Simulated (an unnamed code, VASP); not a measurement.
# Cross-check of As4Se3 (Pnma) between VASP and the unnamed code, part 2 of 3

Aim: how closely do two programs agree when they are given the same cell, functional and k mesh? Of the first pair: The structure shown is the start of the unnamed-code relaxation below; VASP solves that cell, so the two are compared at the walk's first step.

VASP 6.6.1 and the unnamed code.

So far: Starting point; the unnamed code: relaxation, LDA.

### 3. VASP: single point, LDA, start cell, pair 1

Level of this step: LDA; plane waves and PAW (As, Se) (VASP).

The same cell, functional (in two slightly different forms), mesh and smearing now go to VASP, with its own data sets.

Lines of VASP's logs that name or quote its potential files are left out.

Input file INCAR:

```
SYSTEM = As4Se3
PREC = Accurate
ENCUT = 400
EDIFF = 1E-06
NELM = 120
ISMEAR = -1
SIGMA = 0.01
LREAL = .FALSE.
ALGO = Normal
GGA = PW92
NBANDS = 96
LORBIT = 11
LWAVE = .FALSE.
LCHARG = .FALSE.
ISIF = 2
LASPH = .TRUE.
GGA_COMPAT = .FALSE.
EFERMI = MIDGAP
KPAR = 4
```

Input file POSCAR:

```
As4Se3
1.0
    9.7960460000      0.0000000000      0.0000000000
    0.0000000000      8.3556910000      0.0000000000
    0.0000000000      0.0000000000     10.6872140000
As Se
16 12
Direct
    0.0139366434      0.2500000599      0.0820778923
    0.5139366434      0.2500000599      0.4179221077
    0.9860633566      0.7500000599      0.9179221077
    0.4860633566      0.7500000599      0.5820778923
    0.1682406095      0.2500000599      0.5625245270
    0.6682406095      0.2500000599      0.9374754730
    0.8317593905      0.7500000599      0.4374754730
    0.3317593905      0.7500000599      0.0625245270
    0.3529811671      0.1008152109      0.2814346190
    0.8529811671      0.3991849089      0.2185653810
    0.6470188329      0.6008152108      0.7185653810
    0.1470188329      0.8991849089      0.7814346190
    0.6470188329      0.8991849089      0.7185653810
    0.1470188329      0.6008152108      0.7814346190
    0.3529811671      0.3991849089      0.2814346190
    0.8529811671      0.1008152109      0.2185653810
    0.1704660227      0.0350884505      0.4156498831
    0.6704660227      0.4649116692      0.0843501169
    0.8295339773      0.5350884505      0.5843501169
    0.3295339773      0.9649116692      0.9156498831
    0.8295339773      0.9649116692      0.5843501169
    0.3295339773      0.5350884505      0.9156498831
    0.1704660227      0.4649116692      0.4156498831
    0.6704660227      0.0350884505      0.0843501169
    0.4050640432      0.2500000599      0.6145427377
    0.9050640432      0.2500000599      0.8854572623
    0.5949359568      0.7500000599      0.3854572623
    0.0949359568      0.7500000599      0.1145427377
```

Input file KPOINTS:

```
Automatic mesh
0
Gamma
3 4 3
0 0 0
```

Potentials, in the order of the species: As and Se (LDA family, release 64).

Launch:

```console
mpirun -np 4 vasp_std
```

Numbers of over 12 decimals in the logs are rounded to 6 here.

The log of the run:

```text
[banner, memory and clock lines left out]
running    4 mpi-ranks, on    1 nodes
 distrk:  each k-point on    1 cores,    4 groups
 distr:  one band on    1 cores,    1 groups

 POSCAR found type information on POSCAR AsSe
 POSCAR found :  2 types and      28 ions
|                                                                             |
|               ----> ADVICE to this user running VASP <----                  |
|                                                                             |
|     You have a (more or less) 'large supercell' and for larger cells it     |
|     might be more efficient to use real-space projection operators.         |
|     Therefore, try LREAL= Auto in the INCAR file.                           |
|     Mind: For very accurate calculation, you might also keep the            |
|     reciprocal projection scheme (i.e. LREAL=.FALSE.).                      |
|                                                                             |

|                                                                             |
|               ----> ADVICE to this user running VASP <----                  |
|                                                                             |
|     You enforced a specific xc type in the INCAR file but a different       |
|     [... a line on the potential file left out ...]
|     I HOPE YOU KNOW WHAT YOU ARE DOING!                                     |
|                                                                             |

 LDA part: xc-table for (Slater(with rela. corr.)+PW92), standard interpolation
 POSCAR, INCAR and KPOINTS ok, starting setup
 FFT: planning ... GRIDC
 FFT: planning ... GRID_SOFT
 FFT: planning ... GRID
 WAVECAR not read
 entering main loop
       N       E                     dE             d eps       ncg     rms          rms(c)
DAV:   1     0.744522857364E+03    0.74452E+03   -0.50337E+04  2304   0.105E+03
DAV:   2    -0.522887777432E+02   -0.79681E+03   -0.77002E+03  2864   0.195E+02
DAV:   3    -0.133578102201E+03   -0.81289E+02   -0.80404E+02  2632   0.671E+01
DAV:   4    -0.136352342435E+03   -0.27742E+01   -0.27563E+01  3208   0.120E+01
DAV:   5    -0.136402567103E+03   -0.50225E-01   -0.50161E-01  2928   0.176E+00    0.166E+01
DAV:   6    -0.135066925693E+03    0.13356E+01   -0.15361E+00  2952   0.286E+00    0.979E+00
DAV:   7    -0.134690446029E+03    0.37648E+00   -0.12688E+00  2744   0.248E+00    0.112E+00
DAV:   8    -0.134669918149E+03    0.20528E-01   -0.12266E-01  2864   0.971E-01    0.514E-01
DAV:   9    -0.134671161140E+03   -0.12430E-02   -0.26806E-02  2704   0.361E-01    0.252E-01
DAV:  10    -0.134671037693E+03    0.12345E-03   -0.26720E-03  2976   0.142E-01    0.147E-01
DAV:  11    -0.134671001837E+03    0.35855E-04   -0.73670E-04  2712   0.723E-02    0.393E-02
DAV:  12    -0.134670982844E+03    0.18993E-04   -0.19504E-04  2968   0.286E-02    0.258E-02
DAV:  13    -0.134670986950E+03   -0.41057E-05   -0.32700E-05  2944   0.139E-02    0.135E-02
DAV:  14    -0.134670990197E+03   -0.32475E-05   -0.54617E-06  2448   0.561E-03    0.750E-03
DAV:  15    -0.134670989170E+03    0.10274E-05   -0.29081E-06  2232   0.507E-03    0.325E-03
DAV:  16    -0.134670989230E+03   -0.60535E-07   -0.13393E-06  1656   0.265E-03
   1 F= -.13467099E+03 E0= -.13467099E+03  d E =0.000000E+00
```

From OUTCAR (step 3):

```text
ion  position               nearest neighbor table
   1  0.014  0.250  0.082-  26 2.36  10 2.48  16 2.48
   2  0.514  0.250  0.418-  25 2.36  15 2.48   9 2.48
   3  0.986  0.750  0.918-  28 2.36  12 2.48  14 2.48
   4  0.486  0.750  0.582-  27 2.36  13 2.48  11 2.48
   5  0.168  0.250  0.563-  23 2.39  17 2.39  25 2.39
   6  0.668  0.250  0.937-  18 2.39  24 2.39  26 2.39
   7  0.832  0.750  0.437-  21 2.39  19 2.39  27 2.39
   8  0.332  0.750  0.063-  20 2.39  22 2.39  28 2.39
   9  0.353  0.101  0.281-  17 2.36   2 2.48  15 2.49
  10  0.853  0.399  0.219-  18 2.36   1 2.48  16 2.49
  11  0.647  0.601  0.719-  19 2.36   4 2.48  13 2.49
  12  0.147  0.899  0.781-  20 2.36   3 2.48  14 2.49
  13  0.647  0.899  0.719-  21 2.36   4 2.48  11 2.49
  14  0.147  0.601  0.781-  22 2.36   3 2.48  12 2.49
  15  0.353  0.399  0.281-  23 2.36   2 2.48   9 2.49
  16  0.853  0.101  0.219-  24 2.36   1 2.48  10 2.49
  17  0.170  0.035  0.416-   9 2.36   5 2.39
  18  0.670  0.465  0.084-  10 2.36   6 2.39
  19  0.830  0.535  0.584-  11 2.36   7 2.39
  20  0.330  0.965  0.916-  12 2.36   8 2.39
  21  0.830  0.965  0.584-  13 2.36   7 2.39
  22  0.330  0.535  0.916-  14 2.36   8 2.39
  23  0.170  0.465  0.416-  15 2.36   5 2.39
  24  0.670  0.035  0.084-  16 2.36   6 2.39
  25  0.405  0.250  0.615-   2 2.36   5 2.39
  26  0.905  0.250  0.885-   1 2.36   6 2.39
  27  0.595  0.750  0.385-   4 2.36   7 2.39
  28  0.095  0.750  0.115-   3 2.36   8 2.39

  LATTYP: Found a simple orthorhombic cell.
 ALAT       =     8.3556910000
 B/A-ratio  =     1.1723801179
 C/A-ratio  =     1.2790341337

 Subroutine GETGRP returns: Found  8 space group operations
 (whereof  2 operations were pure point group operations)

The static configuration has the point symmetry S_2 .
 The point group associated with its full space group is D_2h.

 Found     12 irreducible k-points:

   k-points           NKPTS =     12   k-points in BZ     NKDIM =     12   number of bands    NBANDS=     96

   dimension x,y,z NGX =    64 NGY =   56 NGZ =   70
   dimension x,y,z NGXF=   128 NGYF=  112 NGZF=  140

   ENCUT  =  400.0 eV  29.40 Ry    5.42 a.u.  15.97 13.63 17.43*2*pi/ulx,y,z

   NELECT =     152.0000    total number of electrons

 k-points in reciprocal lattice and weights: Automatic mesh
   0.00000000  0.00000000  0.00000000       0.028
   0.33333333  0.00000000  0.00000000       0.056
   0.00000000  0.25000000  0.00000000       0.056
   0.33333333  0.25000000  0.00000000       0.111
   0.00000000  0.50000000  0.00000000       0.028
   0.33333333  0.50000000  0.00000000       0.056
   0.00000000  0.00000000  0.33333333       0.056
   0.33333333  0.00000000  0.33333333       0.111
   0.00000000  0.25000000  0.33333333       0.111
   0.33333333  0.25000000  0.33333333       0.222
   0.00000000  0.50000000  0.33333333       0.056
   0.33333333  0.50000000  0.33333333       0.111

 average (electrostatic) potential at core
       1 -56.4654       2 -56.4654       3 -56.4654       4 -56.4654       5 -57.0598
       6 -57.0598       7 -57.0598       8 -57.0598       9 -56.4440      10 -56.4440
      11 -56.4440      12 -56.4440      13 -56.4440      14 -56.4440      15 -56.4440
      16 -56.4440      17 -62.8773      18 -62.8774      19 -62.8773      20 -62.8774
      21 -62.8774      22 -62.8773      23 -62.8774      24 -62.8773      25 -62.8875
      26 -62.8875      27 -62.8875      28 -62.8875

 E-fermi :   1.9959

 k-point     1 :       0.0000    0.0000    0.0000
  band No.  band energies     occupation
    ...
     72       0.6982      2.00000
     73       0.7513      2.00000
     74       0.9337      2.00000
     75       0.9478      2.00000
     76       1.2716      2.00000
     77       2.7202      0.00000
     78       3.2463      0.00000
     79       3.3041      0.00000
     80       3.3198      0.00000
     81       3.3505      0.00000
    ...

 k-point     2 :       0.3333    0.0000    0.0000
  band No.  band energies     occupation
    ...
     72       0.6584      2.00000
     73       0.7668      2.00000
     74       0.8644      2.00000
     75       1.0663      2.00000
     76       1.2240      2.00000
     77       2.9109      0.00000
     78       3.0617      0.00000
     79       3.3586      0.00000
     80       3.4296      0.00000
     81       3.4930      0.00000
    ...

 k-point     3 :       0.0000    0.2500    0.0000
  band No.  band energies     occupation
    ...
     72       0.7010      2.00000
     73       0.8443      2.00000
     74       0.8453      2.00000
     75       0.8888      2.00000
     76       1.1726      2.00000
     77       2.8024      0.00000
     78       3.1471      0.00000
     79       3.2321      0.00000
     80       3.2912      0.00000
     81       3.3415      0.00000
    ...

  Total       -8.7583068     -7.3813467     -8.2436262     -0.0000000      0.0000000      0.0000000
  in kB      -16.0410593    -13.5191223    -15.0984088     -0.0000000      0.0000000      0.0000000
  external PRESSURE =     -14.8861968 kB  Pullay stress =       0.0000000 kB

  energy-cutoff  :      400.00
  volume of cell :      874.78
      direct lattice vectors                 reciprocal lattice vectors
     9.796046000  0.000000000  0.000000000     0.102082003  0.000000000  0.000000000
     0.000000000  8.355691000  0.000000000     0.000000000  0.119678911  0.000000000
     0.000000000  0.000000000 10.687214000     0.000000000  0.000000000  0.093569755

 POSITION                                       TOTAL-FORCE (eV/Angst)
 -----------------------------------------------------------------------------------
      0.13652      2.08892      0.87718        -0.040400     -0.000000     -0.015619
      5.03455      2.08892      4.46642        -0.040400     -0.000000      0.015619
      9.65952      6.26677      9.81003         0.040400     -0.000000      0.015619
      4.76150      6.26677      6.22079         0.040400     -0.000000     -0.015619
      1.64809      2.08892      6.01182        -0.002274     -0.000000      0.027602
      6.54612      2.08892     10.01900        -0.002274     -0.000000     -0.027602
      8.14795      6.26677      4.67539         0.002274     -0.000000     -0.027602
      3.24993      6.26677      0.66821         0.002274     -0.000000      0.027602
      3.45782      0.84238      3.00775         0.004077     -0.054870     -0.023580
      8.35584      3.33547      2.33585         0.004077      0.054870      0.023580
      6.33823      5.02023      7.67946        -0.004077     -0.054870      0.023580
      1.44020      7.51331      8.35136        -0.004077      0.054870     -0.023580
      6.33823      7.51331      7.67946        -0.004077      0.054870      0.023580
      1.44020      5.02023      8.35136        -0.004077     -0.054870     -0.023580
      3.45782      3.33547      3.00775         0.004077      0.054870     -0.023580
      8.35584      0.84238      2.33585         0.004077     -0.054870      0.023580
      1.66989      0.29319      4.44214        -0.009577      0.056458     -0.007710
      6.56792      3.88466      0.90147        -0.009577     -0.056458      0.007710
      8.12615      4.47103      6.24507         0.009577      0.056458      0.007710
      3.22813      8.06250      9.78575         0.009577     -0.056458     -0.007710
      8.12615      8.06250      6.24507         0.009577     -0.056458      0.007710
      3.22813      4.47103      9.78575         0.009577      0.056458     -0.007710
      1.66989      3.88466      4.44214        -0.009577     -0.056458     -0.007710
      6.56792      0.29319      0.90147        -0.009577      0.056458      0.007710
      3.96803      2.08892      6.56775         0.015849     -0.000000     -0.063000
      8.86605      2.08892      9.46307         0.015849     -0.000000      0.063000
      5.82802      6.26677      4.11946        -0.015849     -0.000000      0.063000
      0.93000      6.26677      1.22414        -0.015849     -0.000000     -0.063000
 -----------------------------------------------------------------------------------
    total drift:                               -0.001236     -0.002276     -0.000000

  FREE ENERGIE OF THE ION-ELECTRON SYSTEM (eV)
  ---------------------------------------------------
  free  energy   TOTEN  =      -134.6709892302 eV

  energy  without entropy=     -134.6709892302  energy(sigma->0) =     -134.67098923

 total charge
# of ion       s       p       d       tot
------------------------------------------
    1        1.309   1.358   0.050   2.717
    2        1.309   1.358   0.050   2.717
    3        1.309   1.358   0.050   2.717
    4        1.309   1.358   0.050   2.717
    5        1.305   1.324   0.069   2.698
    6        1.305   1.324   0.069   2.698
    7        1.305   1.324   0.069   2.698
    8        1.305   1.324   0.069   2.698
    9        1.309   1.361   0.050   2.720
   10        1.309   1.361   0.050   2.720
   11        1.309   1.361   0.050   2.720
   12        1.309   1.361   0.050   2.720
   13        1.309   1.361   0.050   2.720
   14        1.309   1.361   0.050   2.720
   15        1.309   1.361   0.050   2.720
   16        1.309   1.361   0.050   2.720
   17        1.490   2.282   0.042   3.814
   18        1.490   2.282   0.042   3.814
   19        1.490   2.282   0.042   3.814
   20        1.490   2.282   0.042   3.814
   21        1.490   2.282   0.042   3.814
   22        1.490   2.282   0.042   3.814
   23        1.490   2.282   0.042   3.814
   24        1.490   2.282   0.042   3.814
   25        1.490   2.280   0.041   3.812
   26        1.490   2.280   0.041   3.812
   27        1.490   2.280   0.041   3.812
   28        1.490   2.280   0.041   3.812
--------------------------------------------------
tot         38.812  48.992   1.379  89.183

[... 3 further parts left out ...]
```

The run ends at a pressure of -1.49 GPa, with forces up to 0.065 eV/Å.

### 4. Differences

Known differences besides the potentials themselves: the data sets hold 432 valence electrons in the unnamed code (on its default PAW (the set named soft_2) files) and 152 in VASP; the cutoff is 420 eV in the unnamed code and 400 eV in VASP; VASP's log shows a relativistic correction to its local exchange, the unnamed code's none. Total energies have different zeros and are not compared.

Forces on 7 of the 28 atoms, those with the largest forces and the largest differences (eV/Å; atoms numbered as in POSCAR):

| atom | unnamed code x, y, z | VASP x, y, z |
| --- | --- | --- |
| As1 | -0.123, 0.000, -0.013 | -0.040, 0.000, -0.016 |
| As2 | -0.123, 0.000, 0.013 | -0.040, 0.000, 0.016 |
| As3 | 0.123, 0.000, 0.013 | 0.040, 0.000, 0.016 |
| As4 | 0.123, 0.000, -0.013 | 0.040, 0.000, -0.016 |
| Se25 | -0.002, 0.000, -0.117 | 0.016, 0.000, -0.063 |
| Se26 | -0.002, 0.000, 0.117 | 0.016, 0.000, 0.063 |
| Se27 | 0.002, 0.000, 0.117 | -0.016, 0.000, 0.063 |

The forces differ by 41 meV/Å r.m.s., which is 130.2 % of the r.m.s. force of 0.031 eV/Å (both taken over all components).

### 5. The unnamed code: relaxation, LDA

This run makes the geometry at which the two programs are then compared. The cell compared in this pair holds 696.90 Å³, against 874.78 Å³ for the pair before.

The structure compared here is the end of the unnamed-code relaxation.

This is the run of step 2 again, met here at its other cell.

[end of part 2 of 3]

[Lines on the potential files, build, host, timing and source positions are cut from VASP's logs without a mark.]

[Logs are printed without paths, hosts, clocks, repeated set-up lines and the standing remarks that a program may print on its own settings, such as how far it seeks lower states.]

[Hosts, paths, dates, database ids (printed as entryN), source tags and the programs' standing remarks are cut or masked in the printed files.]

[VASP runs that did not converge can be left out without a line of their own.]
